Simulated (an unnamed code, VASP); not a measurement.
# GdZn: VASP beside the unnamed code, part 2 of 2

One calculation is typed for both programs; each brings its own data sets and cutoff. How far apart do they land?  The cell comes out of the VASP series on this material, whose earlier steps may have relaxed, scaled or displaced it; both programs get it as it stands.

VASP 6.6.1 and the unnamed code.

So far: The starting structure; VASP: relaxation of cell and atoms, PBEsol.

## (3) the unnamed code: relaxation of cell and atoms, PBEsol

Level of this step: the unnamed code beside VASP: Kohn-Sham DFT, plane waves, PBEsol (unnamed code).

The unnamed code runs on its default PAW (the set named soft_2) files.

The same cell, functional, mesh and smearing now go to the unnamed code, which takes its cutoff from its data sets.

Contents of input.yaml:

```yaml
crystal:
  lattice:
    - [3.5346366177, 0.0, 0.0]
    - [0.0, 3.5346366177, 0.0]
    - [0.0, 0.0, 3.5346366177]
  atoms:
    - { symbol: Gd, position: [0.0, 0.0, 0.0], spin: 7.0 }
    - { symbol: Zn, position: [0.5, 0.5, 0.5] }
hamiltonian:
  xc: pbesol
  pseudopotentials: { kind: paw }
magnetization:
  spin_polarized: true
kpoints:
  mp_grid: { grid: [12, 12, 12] }
scf:
  occupations: { method: methfessel_paxton, width: 0.15 }
relax:
  f_tol: 0.01
  max_steps: 60
  cell: { stress_tol: 0.05 }
output:
  forces: true
  stress: true
```

On the command line:

```bash
$ dft run input.yaml --threads 4 --pin off --max-ram 9216MiB --backend cpu --events-out ev --progress --plain --runs-dir out
```

Numbers of over 12 decimals in the logs are rounded to 6 here.

Log:

```text
Engine: dft, aarch64-unknown-linux-gnu
Pseudopotentials: kind: paw
Pseudopotential: Gd, paw, valence charge 18, recommended cutoff 420 eV (normal), Gd.paw
Pseudopotential: Zn, paw, valence charge 12, recommended cutoff 420 eV (normal), Zn.paw
Functional definition: PBEsol
  exchange = pbesol_x
  correlation = pbesol_c
Crystal: 2 atoms, lattice volume = 44.161 Å³
Basis set: ecut = 420 eV, 847 PW (Γ), exchange–correlation on 48×48×48 points (8 copies of the dense FFT grid, shifted against one another)
Bands: 23, of which v1, the nominal top of the filled ones, is band 15 counted from 1 (14 counted from 0)
Symmetry: 48 space group operations
Space group: Pm-3m (ITA 221), of the structure as read, at distance tolerance 3.5e-5 Å
Magnetic group: BNS 221.92 (UNI 1594), of the structure as read, at distance tolerance 3.5e-5 Å
k-points: 84 of 1728
Non-local potential: Gd, projectors of the file, l = 0: 3, l = 1: 2, l = 2: 2, l = 3: 3
Non-local potential: Zn, projectors of the file, l = 0: 2, l = 1: 2, l = 2: 3, l = 3: 1
PAW form: soft (Blöchl's): semilocal exchange-correlation on the pseudo side does not see the compensation charge
PAW frozen core: Gd, regenerated for the run's functional, and the local potential with it (the file was generated under x = pbe(κ = 0.804, μ = 0.219515), c = pbe(β = 0.066725))
PAW frozen core: Zn, regenerated for the run's functional, and the local potential with it (the file was generated under x = pbe(κ = 0.804, μ = 0.219515), c = pbe(β = 0.066725))
PAW one-centre angular grid: Gd, 590 points (default); XC on 64 Gauss nodes
PAW one-centre angular grid: Zn, 590 points (default); XC on 64 Gauss nodes
Initial density: superposition of atomic densities (chi_scale 0.1, normalization cell)
Starting moments: Σ|m| = 7 μB on 1 of 2 sites
Initial wavefunctions: pseudopotential atomic-orbital guess
Functional: x = pbesol(κ = 0.804, μ = 0.123457), c = pbesol(β = 0.046)
SCF iter   1: F=—  HF=-12509.655979 eV  |F-HF|=—  |Δ(HF+E_count)|=         —  Δρ=3.68e-2 (↑2.64e-2 ↓3.68e-2)  dr2=1.15e0  dr2_m=9.05e-2  M=7.132 μB ∫|m|=7.143 μB  β_m=0.30  ethr=3.10e-3  ⟨swp⟩=5.2  Hψ=17310  notcnv=0
Mixer restart at iter 1: flushing history
preconditioner: auto → Kerker (q_TF=auto, 2.558 Å⁻¹)  [metal: Δε(μ)=0.012 eV  Ē_g=10.009 eV  σ=0.150 eV  W_gap=0.05  n_scr=18 (ndim 8)  ℏωp=29.6 eV  f_vac=0.000  D(μ)=2.69/eV (n_scr^D=26)]
spin=Collinear: Kerker preconditioning applied to the charge; magnetization (m = ρ↑ − ρ↓) channel mixes plain (no charge-response kernel on spin).
SCF iter   2: F=—  HF=-12509.495951 eV  |F-HF|=—  |Δ(HF+E_count)|=   1.60e-1  Δρ=2.30e-2 (↑1.07e-2 ↓2.30e-2)  dr2=2.90e-1  dr2_m=6.50e-2  M=7.156 μB ∫|m|=7.170 μB  β_m=0.43  ethr=3.10e-3  ⟨swp⟩=2.0  Hψ=8304  notcnv=0  defer=41
SCF iter   3: F=—  HF=-12509.524468 eV  |F-HF|=—  |Δ(HF+E_count)|=   2.85e-2  Δρ=1.61e-2 (↑7.46e-3 ↓1.61e-2)  dr2=1.45e-1  dr2_m=3.16e-2  M=7.222 μB ∫|m|=7.236 μB  β_m=0.40  ethr=9.66e-4  ⟨swp⟩=2.3  Hψ=7060  notcnv=0  defer=55
SCF iter   4: F=—  HF=-12509.558651 eV  |F-HF|=—  |Δ(HF+E_count)|=   3.42e-2  Δρ=7.37e-3 (↑3.16e-3 ↓7.37e-3)  dr2=2.64e-2  dr2_m=6.26e-3  M=7.316 μB ∫|m|=7.331 μB  β_m=0.76  ethr=4.82e-4  ⟨swp⟩=2.1  Hψ=7142  notcnv=0  defer=57
SCF iter   5: F=—  HF=-12509.581750 eV  |F-HF|=—  |Δ(HF+E_count)|=   2.31e-2  Δρ=1.90e-3 (↑1.90e-3 ↓1.29e-3)  dr2=2.10e-3  dr2_m=2.82e-4  M=7.412 μB ∫|m|=7.425 μB  β_m=0.64  ethr=8.80e-5  ⟨swp⟩=2.0  Hψ=8931  notcnv=0  defer=77
SCF iter   6: F=—  HF=-12509.580081 eV  |F-HF|=—  |Δ(HF+E_count)|=   1.67e-3  Δρ=6.43e-4 (↑5.75e-4 ↓6.43e-4)  dr2=4.61e-4  dr2_m=3.87e-5  M=7.425 μB ∫|m|=7.437 μB  β_m=0.82  ethr=6.99e-6  ⟨swp⟩=2.0  Hψ=6268  notcnv=0  defer=64
SCF iter   7: F=—  HF=-12509.580238 eV  |F-HF|=—  |Δ(HF+E_count)|=   1.57e-4  Δρ=3.31e-4 (↑3.31e-4 ↓2.88e-4)  dr2=7.91e-5  dr2_m=4.01e-6  M=7.431 μB ∫|m|=7.443 μB  β_m=0.91  ethr=1.54e-6  ⟨swp⟩=2.1  Hψ=6049  notcnv=0  defer=74
SCF iter   8: F=—  HF=-12509.569494 eV  |F-HF|=—  |Δ(HF+E_count)|=         —  Δρ=6.80e-4 (↑2.30e-4 ↓6.80e-4)  dr2=1.70e-4  dr2_m=5.73e-5  M=7.445 μB ∫|m|=7.456 μB  β_m=0.91  ethr=2.64e-7  ⟨swp⟩=2.4  Hψ=5756  notcnv=0  defer=73
Mixer restart at iter 8: flushing history
iteration 8: the input's own smearing fills from here on; a Gaussian of 0.15 eV has filled iterations ahead of it
SCF iter   9: F=—  HF=-12509.569609 eV  |F-HF|=—  |Δ(HF+E_count)|=   1.15e-4  S|Δr|=    0.00e0  Δρ=6.25e-4 (↑3.04e-4 ↓6.25e-4)  dr2=3.10e-4  dr2_m=1.33e-5  M=7.440 μB ∫|m|=7.451 μB  β_m=0.68  ethr=2.64e-7  ⟨swp⟩=2.4  Hψ=6789  notcnv=0  defer=73
SCF iter  10: F=—  HF=-12509.569474 eV  |F-HF|=—  |Δ(HF+E_count)|=   1.35e-4  S|Δr|=    0.00e0  Δρ=1.68e-4 (↑8.02e-5 ↓1.68e-4)  dr2=1.63e-5  dr2_m=2.69e-6  M=7.446 μB ∫|m|=7.457 μB  β_m=0.69  ethr=2.64e-7  ⟨swp⟩=2.1  Hψ=6330  notcnv=0  defer=73
SCF iter  11: F=—  HF=-12509.569472 eV  |F-HF|=—  |Δ(HF+E_count)|=   1.50e-6  S|Δr|=    0.00e0  Δρ=4.61e-5 (↑4.42e-5 ↓4.61e-5)  dr2=2.56e-6  dr2_m=1.48e-7  M=7.446 μB ∫|m|=7.457 μB  β_m=0.63  ethr=5.44e-8  ⟨swp⟩=2.4  Hψ=5947  notcnv=0  defer=73
SCF iter  12: F=—  HF=-12509.569472 eV  |F-HF|=—  |Δ(HF+E_count)|=   5.77e-7  S|Δr|=    0.00e0  Δρ=1.99e-5 (↑1.75e-5 ↓1.99e-5)  dr2=4.69e-7  dr2_m=2.06e-8  M=7.446 μB ∫|m|=7.457 μB  β_m=0.76  ethr=8.53e-9  ⟨swp⟩=2.4  Hψ=5779  notcnv=0  defer=73
SCF iter  13: F=-12509.569472 eV  HF=-12509.569472 eV  |F-HF|=1.02e-8  |Δ(HF+E_count)|=   8.24e-8  S|Δr|=    0.00e0  Δρ=5.43e-6 (↑4.67e-6 ↓5.43e-6)  dr2=4.67e-8  dr2_m=1.33e-9  M=7.447 μB ∫|m|=7.457 μB  ethr=3.33e-10  ⟨swp⟩=3.1  Hψ=14734  notcnv=0
SCF 1 converged in 13 iterations: F = -12509.569472 eV  dr2 = 4.67e-8
  greatest PAW one-centre occupation: 0.999 electrons in one spin orbital (limit 2), on the Gd atom at site 0 (counted from 0), in its partial waves of l = 0
relax step   1: F+E_penalty+E_count = -12509.56947160 eV  Δ(F+E_penalty+E_count) = +0.000e0 eV  max|allowed force component| = 2.334e-30 eV/Å  Δτ_max = 0.0000 Å  P = +0.071 GPa  Ω = 44.161 Å³  (13 SCF iters, dr2 threshold 1.00e-7 eV, accepted)
[...]
relax step   2: F+E_penalty+E_count = -12509.56945841 eV  Δ(F+E_penalty+E_count) = +1.319e-5 eV  max|allowed force component| = 2.695e-30 eV/Å  Δτ_max = 0.0000 Å  P = -0.026 GPa  Ω = 44.230 Å³  energy of the carried Pulay correction = -2.295e-5 eV  (6 SCF iters, dr2 threshold 1.24e-8 eV, accepted)
[...]
relax step   3: F+E_penalty+E_count = -12509.56947841 eV  Δ(F+E_penalty+E_count) = -2.000e-5 eV  max|allowed force component| = 1.118e-30 eV/Å  Δτ_max = 0.0000 Å  P = -0.025 GPa  Ω = 44.230 Å³  stress off target by 2.51e-2 GPa  SCF on the basis re-selected at this cell (its energy is not comparable with the rows above)  (6 SCF iters)
basis re-selected at this cell: Δ(F+E_penalty+E_count) = -2.000e-5 eV, ΔP = +0.001 GPa vs the last step (what re-selecting the basis moved, of the pressure what is left beyond the Pulay correction that the steps carried, after the strain that the cell walked since its last selection, with what the two solves' SCF thresholds leave and, on support functions, any second-order correction that the steps lacked; it is no m [...]
SCF converged after 6 iterations
Stability not checked: this state was not tested for a lower state beside it, because cold or Methfessel-Paxton smearing, or corrected tetrahedra, fill the levels in a way that the test cannot read (fill_not_monotonic; see scf.lower_state_search)
Magnetization: 7.4467 μB (18.7233 up, 11.2767 down)
Absolute magnetization: 7.4580 μB (∫|ρ↑−ρ↓|, with the PAW one-centre terms)
Spin contamination: 0.0201 ħ² per cell (⟨S²⟩ above its minimum at these occupations)
Per-site moments (μB) at R_I (Å): [(7.121841, 1.263357), (0.027676, 1.263357)]
Free energy (F): -12509.569478 eV
Harris-Foulkes:  -12509.569478 eV  (|F-HF|=0.00e0)
Internal energy: -12509.568282 eV  (E = F + TS)
E sigma→0 (E₀):  -12509.569179 eV
Entropy (-TS):   -0.001197 eV (-0.598 meV/atom)
Fermi energy:    12.755192 eV
Step filling:    the computed levels leave a gap of 0.0152 eV = 0.1 smearing widths at the electron count; against every level under it full and every level over it empty, smearing changes F+E_penalty+E_count by -0.867 meV and its σ→0 estimate by -0.567 meV
--- Per-component energies (eV) ---
  E_band       = 56.189825
  E_kinetic    = 535.991482
  E_local      = -3496.275412  (includes V_loc(G=0)·N_el)
  E_nonlocal   = 902.330044
  E_hartree    = 1457.285310
  E_xc         = -368.711303
  E_vxc        = -306.621750  (∫ρ·V_xc dr)
  E_paw        = -8133.004953  (= ΣΔE_a)
  E_vpaw       = -493.804879  (= ΣTr[D̂ρ^β])
  E_aug_tail   = -0.000371  (compensation charges beyond the density's cutoff)
  E_ewald      = -3408.641604
  E_core_change = 1.458526  (= ΣΔE_core)
  E_smearing   = -0.001197  (= −TS)
  E_closure    = -0.000000  (closes the sum)
  Σ components = -12509.569478   (vs F -12509.569478, Δ=0.00e0)
--- Forces (eV/Å), atoms counted from 1 ---
  atom   1  Gd    -0.00000000    -0.00000000    -0.00000000
  atom   2  Zn    -0.00000000     0.00000000    -0.00000000
  max |Σ_I F_I| component: 2.37e-30 eV/Å
--- Stress (GPa, compression-positive) ---
       -0.025083      -0.000000       0.000000
       -0.000000      -0.025083       0.000000
        0.000000       0.000000      -0.025083
  P = ⅓ Tr σ = -0.0251 GPa (-0.251 kbar)
--- Relaxed structure (2 steps of the walk, 2 accepted, 1 SCFs on fresh bases) ---
  F+E_penalty+E_count = -12509.56947841 eV   max|allowed force component| = 1.118e-30 eV/Å   (the final SCF, on the basis selected at the relaxed cell)
  cell:  # Å, volume = 44.2298 Å³
    - [3.536483, 0.0, 0]
    - [0.0, 3.536483, 0]
    - [0, 0, 3.536483]
  atoms:
    - { symbol: Gd, position: [0, 0, 0] }
    - { symbol: Zn, position: [0.5, 0.5, 0.5] }
```

Elapsed: 5.8 s, on 4 threads of Arm Neoverse V2, shared host; peak memory 0.47 GiB.

## (4) Side by side

Known differences besides the PAW data sets themselves: both relaxations stop at a tolerance, which leaves soft axes loose, and VASP keeps its plane-wave basis; the cutoff is 420 eV in the unnamed code and 450 eV in VASP; the unnamed code makes its cores anew for this functional, VASP keeps those of its PBE data sets; VASP leaves aspherical gradient terms in its spheres out (LASPH is not set), the unnamed code keeps them; the unnamed code adds a Pulay correction to the stress that steers its cell, VASP none; site moments are counted in spheres of each program's own size. Total energies have different zeros and are not compared.

The two programs side by side:

| quantity | unnamed code | VASP | difference |
| --- | --- | --- | --- |
| volume (Å³) | 44.23 | 44.05 | +0.40 % |
| edge a after relaxation, in the typed setting (Å) | 3.537 | 3.532 | +0.14 % |
| total moment (μB) | 7.45 | 7.45 | 0.00 |
| moment on Gd1 (μB) | 7.12 | 6.93 | +0.19 |

The walks stopped with -0.03 GPa left in the unnamed code and 0.06 GPa in VASP; each walk ends within a tolerance, so the volume difference is uncertain by about these residues over the bulk modulus, most in soft cells.

## (5) VASP: relaxation of cell and atoms, PBEsol, DFT+U

The relaxed volume is the usual yardstick between codes: its relative difference is about their pressure difference at one cell divided by the bulk modulus. The cell compared in this pair holds 44.66 Å³, against 44.16 Å³ for the pair before.

Contents of INCAR:

```
SYSTEM = GdZn
PREC = Accurate
ENCUT = 450
EDIFF = 1E-06
NELM = 150
ISMEAR = 1
SIGMA = 0.15
LREAL = .FALSE.
ALGO = Normal
GGA = PS
NBANDS = 22
ISPIN = 2
MAGMOM = 7 0
LDAU = .TRUE.
LDAUTYPE = 2
LDAUL = 3 -1
LDAUU = 6 0
LDAUJ = 0 0
LDAUPRINT = 1
LASPH = .TRUE.
LMAXMIX = 6
AMIX = 0.2
BMIX = 1E-04
AMIX_MAG = 0.8
BMIX_MAG = 1E-04
LORBIT = 11
LWAVE = .FALSE.
LCHARG = .FALSE.
KPAR = 2
IBRION = 2
NSW = 50
ISIF = 3
EDIFFG = -0.01
```

Contents of POSCAR:

```
GdZn
1.0
    3.5478601281      0.0000000000      0.0000000000
    0.0000000000      3.5478601281      0.0000000000
    0.0000000000      0.0000000000      3.5478601281
Gd Zn
1 1
Direct
    0.0000000000      0.0000000000      0.0000000000
    0.5000000000      0.5000000000      0.5000000000
```

Contents of KPOINTS:

```
Automatic mesh
0
Gamma
12 12 12
0 0 0
```

Potentials, in the order of the species: Gd and Zn (PBE family, release 64).

On the command line:

```bash
$ mpirun -np 2 vasp_std
```

Log:

```text
[banner, memory and clock lines left out]
running    2 mpi-ranks, on    1 nodes
[...]
[... a notice as in an earlier step ...]

 LDA part: xc-table for (Slater+PW92), standard interpolation
 POSCAR, INCAR and KPOINTS ok, starting setup
[...]
entering main loop
       N       E                     dE             d eps       ncg     rms          rms(c)
DAV:   1     0.161183070696E+03    0.16118E+03   -0.10953E+04  9588   0.608E+03
DAV:   2     0.145175702626E+02   -0.14667E+03   -0.13195E+03  9830   0.401E+02
DAV:   3    -0.608271098100E+01   -0.20600E+02   -0.20139E+02 10922   0.132E+02
DAV:   4    -0.832299938302E+01   -0.22403E+01   -0.22263E+01 13872   0.307E+01
[...]
DAV:  15    -0.139608114783E+02    0.38543E-04   -0.10645E-04 12682   0.249E-01    0.859E-02
DAV:  16    -0.139608065781E+02    0.49002E-05   -0.55914E-05 13038   0.760E-02    0.101E-01
DAV:  17    -0.139608065511E+02    0.27021E-07   -0.61806E-06 10722   0.358E-02
   1 F= -.13960807E+02 E0= -.13961032E+02  d E =-.139608E+02  mag=     7.6574
[...]
DAV:   9    -0.139608140678E+02   -0.73861E-06   -0.42229E-06  8804   0.237E-02
   2 F= -.13960814E+02 E0= -.13961048E+02  d E =-.751669E-05  mag=     7.6561
 trial-energy change:   -0.000008  1 .order   -0.000017   -0.000250    0.000216
 step:   0.5061(harm=  0.5362)  dis= 0.00000  next Energy=   -13.960869 (dE=-0.620E-04)
[...]
N       E                     dE             d eps       ncg     rms          rms(c)
DAV:   1    -0.139630308144E+02   -0.22175E-02   -0.25116E-02 10310   0.281E+00    0.254E+00
DAV:   2    -0.139616488520E+02    0.13820E-02   -0.36068E-03 10956   0.107E+00    0.102E+00
DAV:   3    -0.139610375498E+02    0.61130E-03   -0.97589E-04 10770   0.802E-01    0.577E-01
DAV:   4    -0.139609202454E+02    0.11730E-03   -0.45617E-04 13368   0.412E-01    0.423E-01
DAV:   5    -0.139609231265E+02   -0.28812E-05   -0.39498E-05 12322   0.855E-02    0.240E-01
DAV:   6    -0.139608600590E+02    0.63068E-04   -0.95705E-05 12736   0.128E-01    0.199E-01
DAV:   7    -0.139608523411E+02    0.77178E-05   -0.37017E-05 12580   0.414E-02    0.442E-02
DAV:   8    -0.139608521451E+02    0.19609E-06   -0.50401E-06  9022   0.405E-02
   3 F= -.13960852E+02 E0= -.13961082E+02  d E =-.455940E-04  mag=     7.6567
[...]
reached required accuracy - stopping structural energy minimisation
```

From OUTCAR (step 5):

```text
  Total       -0.0117396     -0.0117396     -0.0117396      0.0000000      0.0000000      0.0000000
  in kB       -0.4220846     -0.4220846     -0.4220846      0.0000000      0.0000000      0.0000000
  external PRESSURE =      -0.4220846 kB  Pullay stress =       0.0000000 kB

 POSITION                                       TOTAL-FORCE (eV/Angst)
 -----------------------------------------------------------------------------------
      0.00000      0.00000      0.00000        -0.000000      0.000000      0.000000
      1.77266      1.77266      1.77266         0.000000     -0.000000      0.000000
 -----------------------------------------------------------------------------------
    total drift:                                0.000000      0.000000      0.000000

  FREE ENERGIE OF THE ION-ELECTRON SYSTEM (eV)
  ---------------------------------------------------
  free  energy   TOTEN  =       -13.9608521451 eV

  energy  without entropy=      -13.9615414675  energy(sigma->0) =      -13.96108192

 magnetization (x)
# of ion       s       p       d       f       tot
--------------------------------------------------
    1        0.001  -0.057   0.220   6.910   7.074
    2       -0.024   0.033   0.012   0.000   0.021
--------------------------------------------------
tot         -0.023  -0.024   0.232   6.910   7.094

[... 2 parts as in an earlier step ...]

[... 2 further parts left out ...]
[key lines of the parts left out:]
E-fermi :   3.0876
```

## (6) the unnamed code: relaxation of cell and atoms, PBEsol, DFT+U

The same cell, functional, mesh and smearing now go to the unnamed code, which takes its cutoff from its data sets.

The cell comes out of the VASP series on this material, whose earlier steps may have relaxed, scaled or displaced it; both programs get it as it stands.

input.yaml, the sections that differ from step 3:

```yaml
crystal:
  lattice:
    - [3.5478601281, 0.0, 0.0]
    - [0.0, 3.5478601281, 0.0]
    - [0.0, 0.0, 3.5478601281]
  atoms:
    - { symbol: Gd, position: [0.0, 0.0, 0.0], spin: 7.0 }
    - { symbol: Zn, position: [0.5, 0.5, 0.5] }
hamiltonian:
  xc: pbesol
  pseudopotentials: { kind: paw }
  hubbard: { sites: [{ species: Gd, l: f, u_eff: 6.0 }] }
# magnetization, kpoints, scf, relax, output: as in step 3
```

On the command line:

```bash
$ dft run input.yaml --threads 4 --pin off --max-ram 9216MiB --backend cpu --events-out ev --progress --plain --runs-dir out
```

Log:

```text
Gd: projections on atomic orbitals take those of the free atom [Kr 4d10] 4f7 5s2 5p6 5d1 6s2, of charge +0.00 (hamiltonian.pseudopotentials.projection_atoms); the dataset's partial waves leave at most 2.5e-4 of an orbital's norm unspanned inside its sphere
[...]
0.000000      -0.001012      -0.000000
        0.000000      -0.000000      -0.001012
  P = ⅓ Tr σ = -0.0010 GPa (-0.010 kbar)
--- Relaxed structure (3 steps of the walk, 3 accepted, 1 SCFs on fresh bases) ---
[...]
cell:  # Å, volume = 44.5346 Å³
    - [3.544588, 0, 0]
    - [0, 3.544588, 0]
    - [0, 0, 3.544588]
  atoms:
    - { symbol: Gd, position: [0, 0, 0] }
    - { symbol: Zn, position: [0.500000, 0.500000, 0.500000] }
[key lines of the parts left out:]
SCF converged after 6 iterations
Magnetization: 7.6699 μB (18.8349 up, 11.1651 down)
Free energy (F): -12509.429136 eV
Fermi energy:    12.684872 eV
```

Elapsed: 12 s, on 4 threads; peak memory 0.55 GiB.

## (7) Differences

What differs besides the data sets and the points named for the pairs above, as far as they apply: U acts on the PAW sphere in VASP and on atomic orbitals in the unnamed code, so only states and trends compare. Total energies have different zeros and are not compared.

The two programs side by side:

```
                                         quantity  unnamed  VASP  difference
                                      volume (Å³)   44.53  44.56     -0.06 %
edge a after relaxation, in the typed setting (Å)   3.545  3.545     -0.02 %
                                total moment (μB)    7.67   7.66       +0.01
                               moment on Gd1 (μB)    7.27   7.07       +0.20
```

The walks stopped with 0.00 GPa left in the unnamed code and -0.04 GPa in VASP; each walk ends within a tolerance, so the volume difference is uncertain by about these residues over the bulk modulus, most in soft cells.

## (8) Results

```yaml
difference_in_volume_relaxation_of_cell_and_atoms_pbesol: 0.40 %
difference_in_moment_on_gd1_relaxation_of_cell_and_atoms_pbesol_dft_u: 0.20 μB
```

The difference in volume is 0.40 % (relaxation of cell and atoms, PBEsol), within the 1.2 % picked in this series as the mark of a large difference, as far as the stopping tolerances let one tell. How closely two codes agree says nothing of how well the functional describes the real material.

[Lines on the potential files, build, host, timing and source positions are cut from VASP's logs without a mark.]

[Logs are printed without paths, hosts, clocks, repeated set-up lines and the standing remarks that a program may print on its own settings, such as how far it seeks lower states.]

[Hosts, paths, dates, database ids (printed as entryN), source tags and the programs' standing remarks are cut or masked in the printed files.]
